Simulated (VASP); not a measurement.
# InPd: vacancies and antisites compared, part 2 of 2

Which native defect is cheapest in InPd, and how does that change with the growth condition? The start is a computed cell from the Materials Project.

VASP 6.6.1, plane waves and PAW; the level of theory is named at each step.

So far, formation energy of the neutral defect (eV): step 7 (this defect's formation energies, 53 atoms, defect vacancy …) 0.788.

### 8. Relaxing the defect, 53 atoms, defect In vacancy

This step: PBEsol; plane waves and PAW (In, Pd) (VASP 6.6.1).

System of this step: In26Pd27. The cell holds 53 atoms: 26 In and 27 Pd. Its edges and angles: a = 9.738 Å, b = 9.738 Å, c = 9.738 Å, α = 90.0°, β = 90.0°, γ = 90.0°. It derives from InPd. Nearest the centre at fractional (0.000, 0.000, 0.000): Pd53 at 2.81 Å, Pd47 at 2.81 Å, Pd35 at 2.81 Å, Pd51 at 2.81 Å, Pd29 at 2.81 Å, Pd27 at 2.81 Å, Pd33 at 2.81 Å, Pd45 at 2.81 Å.

File INCAR:

```
SYSTEM = In26Pd27
PREC = Normal
ENCUT = 300
EDIFF = 1E-05
NELM = 120
ISMEAR = 1
SIGMA = 0.2
LREAL = Auto
ALGO = Fast
GGA = PS
NBANDS = 216
LASPH = .TRUE.
LORBIT = 11
LWAVE = .FALSE.
LCHARG = .TRUE.
KPAR = 4
NCORE = 2
IBRION = 2
NSW = 50
ISIF = 2
EDIFFG = -0.03
POTIM = 0.4
MAXMIX = 40
ISYM = 2
```

File POSCAR:

```
In26Pd27
1.0
    9.7380996528      0.0000000000      0.0000000000
    0.0000000000      9.7380996528      0.0000000000
    0.0000000000      0.0000000000      9.7380996528
In Pd
26 27
Direct
    0.0000000000      0.0000000000      0.3333333300
    0.0000000000      0.0000000000      0.6666666700
    0.0000000000      0.3333333300      0.0000000000
    0.0000000000      0.3333333300      0.3333333300
    0.0000000000      0.3333333300      0.6666666700
    0.0000000000      0.6666666700      0.0000000000
    0.0000000000      0.6666666700      0.3333333300
    0.0000000000      0.6666666700      0.6666666700
    0.3333333300      0.0000000000      0.0000000000
    0.3333333300      0.0000000000      0.3333333300
    0.3333333300      0.0000000000      0.6666666700
    0.3333333300      0.3333333300      0.0000000000
    0.3333333300      0.3333333300      0.3333333300
    0.3333333300      0.3333333300      0.6666666700
    0.3333333300      0.6666666700      0.0000000000
    0.3333333300      0.6666666700      0.3333333300
    0.3333333300      0.6666666700      0.6666666700
    0.6666666700      0.0000000000      0.0000000000
    0.6666666700      0.0000000000      0.3333333300
    0.6666666700      0.0000000000      0.6666666700
    0.6666666700      0.3333333300      0.0000000000
    0.6666666700      0.3333333300      0.3333333300
    0.6666666700      0.3333333300      0.6666666700
    0.6666666700      0.6666666700      0.0000000000
    0.6666666700      0.6666666700      0.3333333300
    0.6666666700      0.6666666700      0.6666666700
    0.1666666700      0.1666666700      0.1666666700
    0.1666666700      0.1666666700      0.5000000000
    0.1666666700      0.1666666700      0.8333333300
    0.1666666700      0.5000000000      0.1666666700
    0.1666666700      0.5000000000      0.5000000000
    0.1666666700      0.5000000000      0.8333333300
    0.1666666700      0.8333333300      0.1666666700
    0.1666666700      0.8333333300      0.5000000000
    0.1666666700      0.8333333300      0.8333333300
    0.5000000000      0.1666666700      0.1666666700
    0.5000000000      0.1666666700      0.5000000000
    0.5000000000      0.1666666700      0.8333333300
    0.5000000000      0.5000000000      0.1666666700
    0.5000000000      0.5000000000      0.5000000000
    0.5000000000      0.5000000000      0.8333333300
    0.5000000000      0.8333333300      0.1666666700
    0.5000000000      0.8333333300      0.5000000000
    0.5000000000      0.8333333300      0.8333333300
    0.8333333300      0.1666666700      0.1666666700
    0.8333333300      0.1666666700      0.5000000000
    0.8333333300      0.1666666700      0.8333333300
    0.8333333300      0.5000000000      0.1666666700
    0.8333333300      0.5000000000      0.5000000000
    0.8333333300      0.5000000000      0.8333333300
    0.8333333300      0.8333333300      0.1666666700
    0.8333333300      0.8333333300      0.5000000000
    0.8333333300      0.8333333300      0.8333333300
```

File KPOINTS:

```
Automatic mesh
0
Monkhorst-Pack
3 3 3
0 0 0
```

The projector-augmented-wave data sets are In and Pd (PBE family, release 64).

Run with:

```bash
$ mpirun -np 8 vasp_std
```

Wall time 15 min (8 MPI ranks of AMD EPYC 7R13 (Zen 3), shared host); peak memory 2.4 GiB.

Step by step:

```
step  energy less that of the first step (eV)  largest force (eV/Å)
   1                                   0.0000                0.5884
   2                                  -0.0764                0.4289
   3                                  -0.1444                0.0908
   4                                  -0.1469                0.0929
   5                                  -0.1470                0.0991
   6                                  -0.1472                0.0876
   7                                  -0.1545                0.0865
   8                                  -0.1755                0.0788
   9                                  -0.2044                0.1019
  10                                  -0.1764                0.1178
  11                                  -0.2064                0.1021
  12                                  -0.2083                0.1041
  13                                  -0.2157                0.0593
  14                                  -0.2170                0.0552
  15                                  -0.2171                0.0546
  16                                  -0.2219                0.0412
  17                                  -0.2231                0.0360
  18                                  -0.2240                0.0257
```

The atoms that moved most (Å):

```
atom      dx      dy      dz  length
 In1   0.000   0.000  -0.137   0.137
 In2   0.000   0.000   0.137   0.137
 In3   0.000  -0.137   0.000   0.137
 In6   0.000   0.137   0.000   0.137
 In9  -0.137   0.000   0.000   0.137
In18   0.137   0.000   0.000   0.137
Pd27   0.037   0.037   0.037   0.064
Pd29   0.037   0.037  -0.037   0.064
```

This step gave:

- electronic cycles: 154
- electrons: 348
- free energy (TOTEN): -266.4430 eV
- energy at zero smearing: -266.4372 eV
- Fermi energy: 8.589 eV

Valence density in the ac plane at fractional y = 0.000, through the centre, with atoms of In within 0.45 Å of it. It is the smooth field of the valence electrons, not physical close to the nuclei.

Ten even steps from '0' (-0.06 e/Å³) to '9' (0.18 e/Å³), each cell a mean:
```
333468852268877884137975433
334568997789888998789975443
445678999999999999999986544
566789988888999988888988766
888899988889999998889998888
799988999899999999899989998
359988985469989985479989974
038988961038988961038988961
368988973148988973158988974
789989997789988997789988998
888999999999988999999999988
778999988888899888889999987
788999999888898888899999988
899999999899988998899999998
679988985469988985469988986
148988961038988961038988962
048988973148988973258988962
579988997789999997789989996
899999999999999999999999998
777889888889999988888998877
556688999888999988899987655
344578999899988999899976543
333468975579878886468975433
333458840058877873026875433
```
Columns run along a (9.7 Å), rows up along c (9.7 Å). Atoms in or near the plane, at fractional coordinates: In at (0.00, 0.32), In at (0.00, 0.68), In at (0.32, 0.00), In at (0.33, 0.33), In at (0.33, 0.67), In at (0.68, 0.00), In at (0.67, 0.33), In at (0.67, 0.67).

The run ended after 18 ionic steps, 0.224 eV below its first step, once the forces on the free atoms met EDIFFG = -0.03.

The 8 first neighbours (Pd) lie 2.81 Å from the site in the perfect crystal and 2.88 Å on average after the relaxation (+2.3 %).

### 9. Energies of this defect, 53 atoms, defect vacancy, element In

This step: point defect, PBEsol; plane waves and PAW (VASP 6.6.1).

Derived from the runs above.

Numbers from this step:

| Property | Result |
| --- | --- |
| formation energy of the neutral defect | 1.342 eV |

Formation energy:

| formation energy (eV) | largest move (Å) |
| --- | --- |
| 1.342 | 0.1366 |

E_f is E(defect cell) less E(perfect cell), corrected for the atoms exchanged with their references.

References, in eV an atom: In -2.971 (crystal I4/mmm) and Pd -5.973 (crystal Fm-3m). They were run at the supercell's cutoff and functional, without U, and count each element from its own phase.

### 10. Relaxing the defect, 54 atoms, defect Pd on the In site

This step: PBEsol; plane waves and PAW (Pd, In) (VASP 6.6.1).

System of this step: In13Pd14. The cell holds 54 atoms: 28 Pd and 26 In. Cell: a = 9.738 Å, b = 9.738 Å, c = 9.738 Å, α = 90.0°, β = 90.0°, γ = 90.0°. It derives from InPd. Nearest the centre at fractional (0.000, 0.000, 0.000): Pd1 at 0.00 Å, Pd28 at 2.81 Å, Pd22 at 2.81 Å, Pd10 at 2.81 Å, Pd26 at 2.81 Å, Pd4 at 2.81 Å, Pd8 at 2.81 Å, Pd2 at 2.81 Å.

INCAR, as its differences from that of step 8:

```diff
@@ -1,2 +1,2 @@
-SYSTEM = In26Pd27
+SYSTEM = In13Pd14
 PREC = Normal
```

File POSCAR:

```
In13Pd14
1.0
    9.7380996528      0.0000000000      0.0000000000
    0.0000000000      9.7380996528      0.0000000000
    0.0000000000      0.0000000000      9.7380996528
Pd In
28 26
Direct
    0.0000000000      0.0000000000      0.0000000000
    0.1666666700      0.1666666700      0.1666666700
    0.1666666700      0.1666666700      0.5000000000
    0.1666666700      0.1666666700      0.8333333300
    0.1666666700      0.5000000000      0.1666666700
    0.1666666700      0.5000000000      0.5000000000
    0.1666666700      0.5000000000      0.8333333300
    0.1666666700      0.8333333300      0.1666666700
    0.1666666700      0.8333333300      0.5000000000
    0.1666666700      0.8333333300      0.8333333300
    0.5000000000      0.1666666700      0.1666666700
    0.5000000000      0.1666666700      0.5000000000
    0.5000000000      0.1666666700      0.8333333300
    0.5000000000      0.5000000000      0.1666666700
    0.5000000000      0.5000000000      0.5000000000
    0.5000000000      0.5000000000      0.8333333300
    0.5000000000      0.8333333300      0.1666666700
    0.5000000000      0.8333333300      0.5000000000
    0.5000000000      0.8333333300      0.8333333300
    0.8333333300      0.1666666700      0.1666666700
    0.8333333300      0.1666666700      0.5000000000
    0.8333333300      0.1666666700      0.8333333300
    0.8333333300      0.5000000000      0.1666666700
    0.8333333300      0.5000000000      0.5000000000
    0.8333333300      0.5000000000      0.8333333300
    0.8333333300      0.8333333300      0.1666666700
    0.8333333300      0.8333333300      0.5000000000
    0.8333333300      0.8333333300      0.8333333300
    0.0000000000      0.0000000000      0.3333333300
    0.0000000000      0.0000000000      0.6666666700
    0.0000000000      0.3333333300      0.0000000000
    0.0000000000      0.3333333300      0.3333333300
    0.0000000000      0.3333333300      0.6666666700
    0.0000000000      0.6666666700      0.0000000000
    0.0000000000      0.6666666700      0.3333333300
    0.0000000000      0.6666666700      0.6666666700
    0.3333333300      0.0000000000      0.0000000000
    0.3333333300      0.0000000000      0.3333333300
    0.3333333300      0.0000000000      0.6666666700
    0.3333333300      0.3333333300      0.0000000000
    0.3333333300      0.3333333300      0.3333333300
    0.3333333300      0.3333333300      0.6666666700
    0.3333333300      0.6666666700      0.0000000000
    0.3333333300      0.6666666700      0.3333333300
    0.3333333300      0.6666666700      0.6666666700
    0.6666666700      0.0000000000      0.0000000000
    0.6666666700      0.0000000000      0.3333333300
    0.6666666700      0.0000000000      0.6666666700
    0.6666666700      0.3333333300      0.0000000000
    0.6666666700      0.3333333300      0.3333333300
    0.6666666700      0.3333333300      0.6666666700
    0.6666666700      0.6666666700      0.0000000000
    0.6666666700      0.6666666700      0.3333333300
    0.6666666700      0.6666666700      0.6666666700
```

KPOINTS is that of step 8.

Potentials, in the order of the species: Pd and In (PBE family, release 64).

Run with:

```bash
$ mpirun -np 8 vasp_std
```

Run time: 13 min. Hardware: 8 MPI ranks; peak memory 2.3 GiB; 1.7 h of CPU time.

Relaxation path:

| step | energy less that of the first step (eV) | largest force (eV/Å) |
| --- | --- | --- |
| 1 | 0.0000 | 0.5893 |
| 2 | -0.0792 | 0.4383 |
| 3 | -0.1590 | 0.1435 |
| 4 | -0.1649 | 0.1391 |
| 5 | -0.1911 | 0.1528 |
| 6 | -0.2609 | 0.1133 |
| 7 | -0.3315 | 0.0951 |
| 8 | -0.3338 | 0.1007 |
| 9 | -0.3490 | 0.1180 |
| 10 | -0.3509 | 0.0752 |
| 11 | -0.3578 | 0.0554 |
| 12 | -0.3580 | 0.0603 |
| 13 | -0.3584 | 0.0494 |
| 14 | -0.3630 | 0.0256 |

The atoms that moved most (Å):

| atom | dx | dy | dz | length |
| --- | --- | --- | --- | --- |
| In31 | 0.000 | -0.211 | 0.000 | 0.211 |
| In29 | 0.000 | 0.000 | -0.211 | 0.211 |
| In37 | -0.211 | 0.000 | 0.000 | 0.211 |
| In30 | 0.000 | 0.000 | 0.211 | 0.211 |
| In34 | 0.000 | 0.211 | 0.000 | 0.211 |
| In46 | 0.211 | 0.000 | 0.000 | 0.211 |
| Pd2 | 0.089 | 0.089 | 0.089 | 0.155 |
| Pd20 | -0.089 | 0.089 | 0.089 | 0.155 |

The run ended after 14 ionic steps, 0.363 eV below its first step, once the forces on the free atoms met EDIFFG = -0.03.

The 8 first neighbours (Pd) lie 2.81 Å from the site in the perfect crystal and 2.97 Å on average after the relaxation (+5.5 %).

### 11. This defect's formation energies, 54 atoms, defect substitution, element In

This step: point defect, PBEsol; plane waves and PAW (VASP 6.6.1).

Derived from the runs above.

Formation energy:

| formation energy (eV) | largest move (Å) |
| --- | --- |
| -0.04892 | 0.2107 |

The formation energy is the energy of the relaxed defect cell less that of the perfect cell, with each removed atom booked to its reference and each added atom taken from it.

References, in eV an atom: In -2.971 (crystal I4/mmm) and Pd -5.973 (crystal Fm-3m). They were run at the supercell's cutoff and functional, without U, and count each element from its own phase.

### 12. The defect cell, 54 atoms, defect In on the Pd site

This step: PBEsol; plane waves and PAW (In, Pd) (VASP 6.6.1).

System of this step: In14Pd13. The cell holds 54 atoms: 28 In and 26 Pd. Its edges and angles: a = 9.738 Å, b = 9.738 Å, c = 9.738 Å, α = 90.0°, β = 90.0°, γ = 90.0°. It derives from InPd. Nearest the centre at fractional (0.167, 0.167, 0.167): In28 at 0.00 Å, In14 at 2.81 Å, In11 at 2.81 Å, In5 at 2.81 Å, In13 at 2.81 Å, In10 at 2.81 Å, In4 at 2.81 Å, In2 at 2.81 Å.

INCAR, as its differences from that of step 10:

```diff
@@ -1,2 +1,2 @@
-SYSTEM = In13Pd14
+SYSTEM = In14Pd13
 PREC = Normal
```

File POSCAR:

```
In14Pd13
1.0
    9.7380996528      0.0000000000      0.0000000000
    0.0000000000      9.7380996528      0.0000000000
    0.0000000000      0.0000000000      9.7380996528
In Pd
28 26
Direct
    0.0000000000      0.0000000000      0.0000000000
    0.0000000000      0.0000000000      0.3333333300
    0.0000000000      0.0000000000      0.6666666700
    0.0000000000      0.3333333300      0.0000000000
    0.0000000000      0.3333333300      0.3333333300
    0.0000000000      0.3333333300      0.6666666700
    0.0000000000      0.6666666700      0.0000000000
    0.0000000000      0.6666666700      0.3333333300
    0.0000000000      0.6666666700      0.6666666700
    0.3333333300      0.0000000000      0.0000000000
    0.3333333300      0.0000000000      0.3333333300
    0.3333333300      0.0000000000      0.6666666700
    0.3333333300      0.3333333300      0.0000000000
    0.3333333300      0.3333333300      0.3333333300
    0.3333333300      0.3333333300      0.6666666700
    0.3333333300      0.6666666700      0.0000000000
    0.3333333300      0.6666666700      0.3333333300
    0.3333333300      0.6666666700      0.6666666700
    0.6666666700      0.0000000000      0.0000000000
    0.6666666700      0.0000000000      0.3333333300
    0.6666666700      0.0000000000      0.6666666700
    0.6666666700      0.3333333300      0.0000000000
    0.6666666700      0.3333333300      0.3333333300
    0.6666666700      0.3333333300      0.6666666700
    0.6666666700      0.6666666700      0.0000000000
    0.6666666700      0.6666666700      0.3333333300
    0.6666666700      0.6666666700      0.6666666700
    0.1666666700      0.1666666700      0.1666666700
    0.1666666700      0.1666666700      0.5000000000
    0.1666666700      0.1666666700      0.8333333300
    0.1666666700      0.5000000000      0.1666666700
    0.1666666700      0.5000000000      0.5000000000
    0.1666666700      0.5000000000      0.8333333300
    0.1666666700      0.8333333300      0.1666666700
    0.1666666700      0.8333333300      0.5000000000
    0.1666666700      0.8333333300      0.8333333300
    0.5000000000      0.1666666700      0.1666666700
    0.5000000000      0.1666666700      0.5000000000
    0.5000000000      0.1666666700      0.8333333300
    0.5000000000      0.5000000000      0.1666666700
    0.5000000000      0.5000000000      0.5000000000
    0.5000000000      0.5000000000      0.8333333300
    0.5000000000      0.8333333300      0.1666666700
    0.5000000000      0.8333333300      0.5000000000
    0.5000000000      0.8333333300      0.8333333300
    0.8333333300      0.1666666700      0.1666666700
    0.8333333300      0.1666666700      0.5000000000
    0.8333333300      0.1666666700      0.8333333300
    0.8333333300      0.5000000000      0.1666666700
    0.8333333300      0.5000000000      0.5000000000
    0.8333333300      0.5000000000      0.8333333300
    0.8333333300      0.8333333300      0.1666666700
    0.8333333300      0.8333333300      0.5000000000
    0.8333333300      0.8333333300      0.8333333300
```

KPOINTS is that of step 10.

The projector-augmented-wave data sets are In and Pd (PBE family, release 64).

Run with:

```bash
$ mpirun -np 8 vasp_std
```

It took 15 min on 8 MPI ranks; peak memory 2.4 GiB.

Step by step:

| step | energy less that of the first step (eV) | largest force (eV/Å) |
| --- | --- | --- |
| 1 | 0.0000 | 1.1467 |
| 2 | -0.3299 | 0.6618 |
| 3 | -0.4924 | 0.2929 |
| 4 | -0.5020 | 0.3263 |
| 5 | -0.5492 | 0.2752 |
| 6 | -0.6230 | 0.1412 |
| 7 | -0.6255 | 0.1368 |
| 8 | -0.6382 | 0.0945 |
| 9 | -0.6410 | 0.0982 |
| 10 | -0.6419 | 0.0686 |
| 11 | -0.6458 | 0.0335 |
| 12 | -0.6463 | 0.0303 |
| 13 | -0.6463 | 0.0309 |
| 14 | -0.6463 | 0.0310 |
| 15 | -0.6463 | 0.0310 |
| 16 | -0.6477 | 0.0179 |

The atoms that moved most (Å):

```
atom      dx      dy      dz  length
 In1  -0.083  -0.083  -0.083   0.143
 In2  -0.083  -0.083   0.083   0.143
 In4  -0.083   0.083  -0.083   0.143
 In5  -0.083   0.083   0.083   0.143
In13   0.083   0.083  -0.083   0.143
In14   0.083   0.083   0.083   0.143
In11   0.083  -0.083   0.083   0.143
In10   0.083  -0.083  -0.083   0.143
```

The run ended after 16 ionic steps, 0.648 eV below its first step, once the forces on the free atoms met EDIFFG = -0.03.

The 8 first neighbours (In) lie 2.81 Å from the site in the perfect crystal and 2.95 Å on average after the relaxation (+5.1 %).

### 13. This defect's formation energies, 54 atoms, defect substitution, element Pd

This step: point defect, PBEsol; plane waves and PAW (VASP 6.6.1).

This step runs nothing: it gathers the runs above.

The formation energy is the energy of the relaxed defect cell less that of the perfect cell, with each removed atom booked to its reference and each added atom taken from it.

References, in eV an atom: In -2.971 (crystal I4/mmm) and Pd -5.973 (crystal Fm-3m). They were run at the supercell's cutoff and functional, without U, and count each element from its own phase.

### 14. All defects in both limits

This step: native point defects, PBEsol; plane waves and PAW (VASP 6.6.1).

Derived from the runs above.

Neutral cells; the limits come from the host's formation enthalpy alone. Formation energies:

```
           defect  charge  formation energy, Pd-rich (eV)  formation energy, In-rich (eV)
       Pd vacancy       0                           0.788                          -0.296
       In vacancy       0                           0.259                           1.342
Pd on the In site       0                          -1.133                           1.035
In on the Pd site       0                            3.06                           0.892
```

### 15. Outcome

```json
{"host formation enthalpy": "-0.542 eV/atom"}
```

What this shows: In the Pd-rich limit the cheapest defect is the Pd on the In site, at -1.13 eV. A negative value means that the stoichiometric crystal is not stable at this limit, which then lies outside its range. In the In-rich limit the cheapest defect is the Pd vacancy, at -0.30 eV. A negative value means that the stoichiometric crystal is not stable at this limit, which then lies outside its range. The supercell of 54 atoms is small. Potential shifts are not applied, only the charges listed were run, and a negative energy can also mean that the host's structure gives way. Each defect was run on one site, no other kinds were tried, and all belong to one structure, the phase of space group Pm-3m. The limits are set by the pure elements; where other compounds of the two lie between, the true range is narrower and the order of defects can differ.

[Lines on the potential files, build, host, timing and source positions are cut from VASP's logs without a mark.]

[Logs are printed without paths, hosts, clocks, repeated set-up lines and the standing remarks that a program may print on its own settings, such as how far it seeks lower states.]

[Hosts, paths, dates, database ids (printed as entryN), source tags and the programs' standing remarks are cut or masked in the printed files.]

[Runs that stopped without an error message from VASP are left out.]

[In band tables of VASP the shares of atoms and orbitals are scaled to a sum of 1 inside the atoms' spheres.]
